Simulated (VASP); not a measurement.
## VASP on Cd2Ni: levels and jobs varied

Aim: see what Cd2Ni gives as the level of theory, the job and the settings change. The steps: rough relaxation of the start cell, second relaxation, reference run, total energy, forces and stress (LDA + U + SOC, through ASE), electric field gradients (optPBE-vdW), relaxation driven by ASE (PBEsol + D3) and relaxing cell and atoms (BLYP, through ASE), changed input. The cell is invented: other elements were put on sites of a known structure type. It may not be a known or stable phase. Left out of this account: 1 further run (relaxation: it ended without a result to show).

Calculated with VASP 6.6.1; PBE, spin-polarised from a ferromagnetic start (one magnetic atom a cell); plane waves and PAW (Cd, Ni), in the first sound run; inputs show where later runs differ.

### 1. The structure

Before any relaxation, the start is as follows. The structure is hexagonal, space group P6/mmm (No. 191). Conventional cell: a = 4.534 Å, b = 4.534 Å, c = 3.206 Å, α = 90.00°, β = 90.00°, γ = 120.00°. Nearest to Cd lie 3 Cd at 2.62 Å and 6 Ni at 3.07 Å. Nearest to Ni lie 12 Cd at 3.07 Å and 2 Ni at 3.21 Å. Farther neighbours are not listed.

Structure file:

```xyz
3
Lattice="4.5335 0.0000 0.0000 -2.2668 3.9261 0.0000 0.0000 0.0000 3.2055" Properties=species:S:1:pos:R:3 pbc="T T T"
Cd    0.0000    2.6174    1.6028
Cd    2.2668    1.3087    1.6028
Ni    0.0000    0.0000    0.0000
```

### 2. Rough relaxation of the start cell

The start is only an estimate, so a cheap relaxation brings it near a minimum before any careful run. PBE, the usual starting point, adds the gradient of the density.

Input file INCAR:

```
SYSTEM = Cd2Ni
PREC = Normal
ENCUT = 400
EDIFF = 1E-05
NELM = 60
ISMEAR = -1
SIGMA = 0.05
LREAL = .FALSE.
ALGO = Fast
GGA = PE
NBANDS = 24
ISPIN = 2
MAGMOM = 0 0 1
LMAXMIX = 4
LORBIT = 11
LWAVE = .FALSE.
LCHARG = .FALSE.
IBRION = 2
NSW = 40
ISIF = 3
EDIFFG = -0.04
```

Input file POSCAR:

```
Cd2Ni
1.0
    4.5335227100      0.0000000000      0.0000000000
   -2.2667613600      3.9261458400      0.0000000000
    0.0000000000      0.0000000000      3.2055296000
Cd Ni
2 1
Direct
    0.3333333300      0.6666666700      0.5000000000
    0.6666666700      0.3333333300      0.5000000000
    0.0000000000      0.0000000000      0.0000000000
```

Input file KPOINTS:

```
Automatic mesh
0
Gamma
4 4 5
0 0 0
```

The projector-augmented-wave data sets are Cd and Ni (PBE family, release 64).

Launch:

```
> mpirun -np 1 vasp_std
```

Output:

```text
[banner, memory and clock lines left out]
running    1 mpi-ranks, on    1 nodes
 distrk:  each k-point on    1 cores,    1 groups
 distr:  one band on    1 cores,    1 groups

 POSCAR found type information on POSCAR CdNi
 POSCAR found :  2 types and       3 ions
 LDA part: xc-table for (Slater+PW92), standard interpolation
 POSCAR, INCAR and KPOINTS ok, starting setup
 FFT: planning ... GRIDC
 FFT: planning ... GRID_SOFT
 FFT: planning ... GRID
 WAVECAR not read
 entering main loop
       N       E                     dE             d eps       ncg     rms          rms(c)
DAV:   1     0.226814162344E+03    0.22681E+03   -0.14121E+04  1152   0.125E+03
DAV:   2     0.985691488122E+00   -0.22583E+03   -0.21412E+03  1208   0.340E+02
DAV:   3    -0.632087880916E+01   -0.73066E+01   -0.72113E+01  1360   0.769E+01
DAV:   4    -0.637083920231E+01   -0.49960E-01   -0.49955E-01  1352   0.576E+00
DAV:   5    -0.637202648090E+01   -0.11873E-02   -0.11872E-02  1408   0.846E-01    0.861E+00
RMM:   6    -0.708083579559E+01   -0.70881E+00   -0.45962E+00  1152   0.186E+01    0.109E+01
RMM:   7    -0.595479728548E+01    0.11260E+01   -0.17617E+00  1152   0.104E+01    0.475E+00
RMM:   8    -0.592509747118E+01    0.29700E-01   -0.96042E-02  1152   0.256E+00    0.201E+00
RMM:   9    -0.592599289779E+01   -0.89543E-03   -0.19791E-02  1152   0.110E+00    0.988E-01
RMM:  10    -0.592265451052E+01    0.33384E-02   -0.33041E-03  1157   0.594E-01    0.125E-01
RMM:  11    -0.592256360952E+01    0.90901E-04   -0.50293E-04  1155   0.174E-01    0.606E-02
RMM:  12    -0.592257879976E+01   -0.15190E-04   -0.11261E-04   982   0.998E-02    0.315E-02
RMM:  13    -0.592258657756E+01   -0.77778E-05   -0.30731E-05   835   0.422E-02
   1 F= -.59225866E+01 E0= -.59127009E+01  d E =-.592259E+01  mag=     0.3200
 curvature:   0.00 expect dE= 0.000E+00 dE for cont linesearch  0.000E+00
 trial: gam= 0.00000 g(F)=  0.120E-42 g(S)=  0.303E+00 ort = 0.000E+00 (trialstep = 0.100E+01)
 search vector abs. value=  0.303E+00
 bond charge predicted
       N       E                     dE             d eps       ncg     rms          rms(c)
DAV:   1    -0.798467000584E+01   -0.20621E+01   -0.60004E+01  1320   0.616E+01    0.986E+00
RMM:   2    -0.890585963767E+01   -0.92119E+00   -0.86448E+00  1152   0.247E+01    0.147E+01
RMM:   3    -0.641356266221E+01    0.24923E+01   -0.38234E+00  1152   0.150E+01    0.359E+00
RMM:   4    -0.619498070989E+01    0.21858E+00   -0.25336E-01  1152   0.342E+00    0.142E+00
RMM:   5    -0.618066731644E+01    0.14313E-01   -0.68240E-02  1152   0.230E+00    0.106E+00
RMM:   6    -0.617556094581E+01    0.51064E-02   -0.19217E-02  1152   0.134E+00    0.411E-01
RMM:   7    -0.617538305633E+01    0.17789E-03   -0.13989E-03  1175   0.288E-01    0.222E-01
RMM:   8    -0.617520131276E+01    0.18174E-03   -0.30877E-04  1148   0.135E-01    0.644E-02
RMM:   9    -0.617518981487E+01    0.11498E-04   -0.90191E-05   958   0.675E-02    0.210E-02
RMM:  10    -0.617519265412E+01   -0.28393E-05   -0.22952E-05   785   0.300E-02
   2 F= -.61751927E+01 E0= -.61671794E+01  d E =-.252606E+00  mag=     0.0002
[...]
3 F= -.62510275E+01 E0= -.62422464E+01  d E =-.328441E+00  mag=    -0.0000
[...]
4 F= -.62538325E+01 E0= -.62455975E+01  d E =-.331246E+00  mag=    -0.0000
[...]
5 F= -.62537391E+01 E0= -.62453438E+01  d E =-.331153E+00  mag=     0.0000
 curvature:  -0.56 expect dE=-0.404E-03 dE for cont linesearch -0.335E-03
 ZBRENT: accuracy reached
 trial: gam= 0.00000 g(F)=  0.356E-43 g(S)=  0.723E-03 ort =-0.135E-01 (trialstep = 0.116E+01)
 search vector abs. value=  0.723E-03
 bond charge predicted
       N       E                     dE             d eps       ncg     rms          rms(c)
DAV:   1    -0.625927123025E+01   -0.55307E-02   -0.18005E-01  1272   0.336E+00    0.458E-01
RMM:   2    -0.625969806927E+01   -0.42684E-03   -0.11653E-02  1152   0.962E-01    0.706E-01
RMM:   3    -0.625557828569E+01    0.41198E-02   -0.69145E-03  1152   0.684E-01    0.268E-01
RMM:   4    -0.625444911402E+01    0.11292E-02   -0.10138E-03  1152   0.265E-01    0.576E-02
RMM:   5    -0.625442449655E+01    0.24617E-04   -0.14806E-04  1152   0.101E-01    0.318E-02
RMM:   6    -0.625442636274E+01   -0.18662E-05   -0.39406E-05   870   0.588E-02
   6 F= -.62544264E+01 E0= -.62462844E+01  d E =-.687284E-03  mag=    -0.0000
 trial-energy change:   -0.000687  1 .order   -0.000447   -0.000837   -0.000057
 step:   1.1863(harm=  1.2414)  dis= 0.00000  next Energy=    -6.254427 (dE=-0.688E-03)
 reached required accuracy - stopping structural energy minimisation
```

The job ended after 52 s (1 MPI rank of AMD EPYC 7R43, shared host; peak memory 0.1 GiB).

Lines that name or quote the potential files are left out of all logs, and their timing lines are given in words.

From OUTCAR (step 2):

```text
ion  position               nearest neighbor table
   1  0.333  0.667  0.500-   2 2.62   2 2.62   2 2.62   3 3.07   3 3.07   3 3.07   3 3.07   3 3.07
                             3 3.07
   2  0.667  0.333  0.500-   1 2.62   1 2.62   1 2.62   3 3.07   3 3.07   3 3.07   3 3.07   3 3.07
                             3 3.07
   3  0.000  0.000  0.000-   1 3.07   2 3.07   1 3.07   2 3.07   2 3.07   2 3.07   1 3.07   1 3.07
                             2 3.07   2 3.07   1 3.07   1 3.07

  LATTYP: Found a hexagonal cell.
 ALAT       =     4.5335227100
 C/A-ratio  =     0.7070725802

 Subroutine GETGRP returns: Found 24 space group operations
 (whereof 24 operations were pure point group operations)

The static configuration has the point symmetry D_6h.

 Found     12 irreducible k-points:

   k-points           NKPTS =     12   k-points in BZ     NKDIM =     12   number of bands    NBANDS=     24

   dimension x,y,z NGX =    24 NGY =   24 NGZ =   16
   dimension x,y,z NGXF=    48 NGYF=   48 NGZF=   32

   ENCUT  =  400.0 eV  29.40 Ry    5.42 a.u.   7.39  7.39  5.23*2*pi/ulx,y,z

   NELECT =      34.0000    total number of electrons

 k-points in reciprocal lattice and weights: Automatic mesh
   0.00000000  0.00000000  0.00000000       0.013
   0.25000000  0.00000000  0.00000000       0.075
   0.50000000  0.00000000  0.00000000       0.038
   0.25000000  0.25000000  0.00000000       0.075
   0.00000000  0.00000000  0.20000000       0.025
   0.25000000  0.00000000  0.20000000       0.150
   0.50000000  0.00000000  0.20000000       0.075
   0.25000000  0.25000000  0.20000000       0.150
   0.00000000  0.00000000  0.40000000       0.025
   0.25000000  0.00000000  0.40000000       0.150
   0.50000000  0.00000000  0.40000000       0.075
   0.25000000  0.25000000  0.40000000       0.150

 average (electrostatic) potential at core
       1 -38.2337       2 -38.2337       3 -86.5884

 E-fermi :   4.1271

 spin component 1
 k-point     1 :       0.0000    0.0000    0.0000
  band No.  band energies     occupation
    ...
     12       2.2904      1.00000
     13       2.2904      1.00000
     14       2.3423      1.00000
     15       3.4991      1.00000
     16       3.4991      1.00000
     17       6.3427      0.00000
     18       6.5921      0.00000
     19       6.5921      0.00000
     20       6.6776      0.00000
     21       6.6776      0.00000
    ...

 k-point     2 :       0.2500    0.0000    0.0000
  band No.  band energies     occupation
    ...
     13       2.3226      1.00000
     14       2.3450      1.00000
     15       3.4782      1.00000
     16       3.4783      1.00000
     17       3.5025      1.00000
     18       4.1887      0.22566
     19       5.8163      0.00000
     20       9.4539      0.00000
     21       9.9776      0.00000
     22      11.9358      0.00000
    ...

 k-point     3 :       0.5000    0.0000    0.0000
  band No.  band energies     occupation
    ...
     14       2.5736      1.00000
     15       2.9441      1.00000
     16       3.0318      1.00000
     17       3.4619      1.00000
     18       3.5058      1.00000
     19       5.6493      0.00000
     20      13.6536      0.00000
     21      13.8255      0.00000
     22      13.9297      0.00000
     23      14.2066      0.00000
    ...

 k-point     4 :       0.2500    0.2500    0.0000
  band No.  band energies     occupation
    ...
     14       2.5659      1.00000
     15       3.0114      1.00000
     16       3.2440      1.00000
     17       3.4728      1.00000
     18       3.4965      1.00000
     19       8.6216      0.00000
     20       8.7426      0.00000
     21      13.4137      0.00000
     22      15.1412      0.00000
     23      15.3023      0.00000
    ...

 k-point     5 :       0.0000    0.0000    0.2000
  band No.  band energies     occupation
    ...
     12       2.6725      1.00000
     13       2.6725      1.00000
     14       2.7164      1.00000
     15       3.1780      1.00000
     16       3.1780      1.00000
     17       6.7881      0.00000
     18       7.1990      0.00000
     19       7.1991      0.00000
     20       7.6905      0.00000
     21       7.6905      0.00000
    ...

 k-point     6 :       0.2500    0.0000    0.2000
  band No.  band energies     occupation
    ...
     13       2.6287      1.00000
     14       2.7203      1.00000
     15       3.1097      1.00000
     16       3.1499      1.00000
     17       3.9496      0.97204
     18       5.2360      0.00000
     19       6.1988      0.00000
     20       9.8164      0.00000
     21      10.2768      0.00000
     22      10.6735      0.00000
    ...

  Total        0.0372604      0.0372604      0.0733678     -0.0000000      0.0000000      0.0000000
  in kB        1.1151435      1.1151435      2.1957825     -0.0000000      0.0000000      0.0000000
  external PRESSURE =       1.4753565 kB  Pullay stress =       0.0000000 kB

  energy-cutoff  :      400.00
  volume of cell :       53.53
      direct lattice vectors                 reciprocal lattice vectors
     4.665685901 -0.000000000  0.000000000     0.214330759  0.123743921  0.000000000
    -2.332842956  4.040602522 -0.000000000     0.000000000  0.247487842 -0.000000000
    -0.000000000  0.000000000  2.839653629    -0.000000000 -0.000000000  0.352155626

 POSITION                                       TOTAL-FORCE (eV/Angst)
 -----------------------------------------------------------------------------------
     -0.00000      2.69374      1.41983        -0.000000      0.000000     -0.000000
      2.33284      1.34687      1.41983         0.000000     -0.000000      0.000000
      0.00000      0.00000      0.00000        -0.000000      0.000000      0.000000
 -----------------------------------------------------------------------------------
    total drift:                                0.000000     -0.000000     -0.000000

  FREE ENERGIE OF THE ION-ELECTRON SYSTEM (eV)
  ---------------------------------------------------
  free  energy   TOTEN  =        -6.2544263627 eV

  energy  without entropy=       -6.2381424439  energy(sigma->0) =       -6.24628440

 reached required accuracy - stopping structural energy minimisation

 total charge
# of ion       s       p       d       tot
------------------------------------------
    1        0.524   0.372   9.486  10.381
    2        0.524   0.372   9.486  10.381
    3        0.331   0.244   8.394   8.968
--------------------------------------------------
tot          1.378   0.987  27.366  29.731

 magnetization (x)
# of ion       s       p       d       tot
------------------------------------------
    1        0.000  -0.000  -0.000  -0.000
    2        0.000  -0.000  -0.000  -0.000
    3       -0.000  -0.000  -0.000  -0.000
--------------------------------------------------
tot         -0.000  -0.000  -0.000  -0.000

[... 6 further parts left out ...]
```

The moments of the start collapse, so the state is non-magnetic; other starts or orders were not tried. The k-mesh is coarse for a metal. LASPH is off, so gradient terms of the non-spherical density inside the spheres are left out; for open d or f shells this can shift gaps and moments. This relaxation is a rough one on cheap settings, only to bring the start near its minimum. The run keeps the 24 symmetry operations of its start, so it cannot find a distortion of lower symmetry.

Relaxation path:

| step | energy less that of the first step (eV) | largest force (eV/Å) | pressure (GPa) | volume (Å³) |
| --- | --- | --- | --- | --- |
| 1 | 0.0000 | 0.0000 | -1.77 | 57.06 |
| 2 | -0.2526 | 0.0000 | -2.24 | 55.21 |
| 3 | -0.3284 | 0.0000 | -0.49 | 53.36 |
| 4 | -0.3312 | 0.0000 | -0.98 | 53.67 |
| 5 | -0.3312 | 0.0000 | -0.06 | 53.60 |
| 6 | -0.3318 | 0.0000 | 0.15 | 53.53 |

| conventional cell, symmetrised | before | after | change |
| --- | --- | --- | --- |
| a (Å) | 4.534 | 4.666 | +2.9 % |
| b (Å) | 4.534 | 4.666 | +2.9 % |
| c (Å) | 3.206 | 2.840 | -11.4 % |
| volume (Å³/atom) | 19.02 | 17.84 | -6.2 % |

The relaxed structure:

```xyz
3
Lattice="4.6657 0.0000 0.0000 -2.3328 4.0406 0.0000 0.0000 0.0000 2.8397" Properties=species:S:1:pos:R:3 pbc="T T T"
Cd    0.0000    2.6937    1.4198
Cd    2.3328    1.3469    1.4198
Ni    0.0000    0.0000    0.0000
```

Numbers from this step:

* electrons: 34
* bands: 24
* irreducible k-points: 12
* symmetry operations: 24
* free energy (TOTEN): -6.254 eV
* energy at zero smearing: -6.246 eV
* Fermi energy: 4.127 eV
* pressure: 0.1475 GPa
* metallic: yes
* SCF cycles over all ionic steps: 52

The spin moment in the PAW sphere vanishes on all atoms.

It ends with forces that vanish by symmetry and a pressure of 0.15 GPa.

[end of part 1 of 5]

[Lines on the potential files, build, host, timing and source positions are cut from VASP's logs without a mark.]

[Logs are printed without paths, hosts, clocks, repeated set-up lines and the standing remarks that a program may print on its own settings, such as how far it seeks lower states.]

[Hosts, paths, dates, database ids (printed as entryN), source tags and the programs' standing remarks are cut or masked in the printed files.]

[A measured line is paired with the nearest computed mode of its activity, which favours agreement.]

[In band tables of VASP the shares of atoms and orbitals are scaled to a sum of 1 inside the atoms' spheres.]
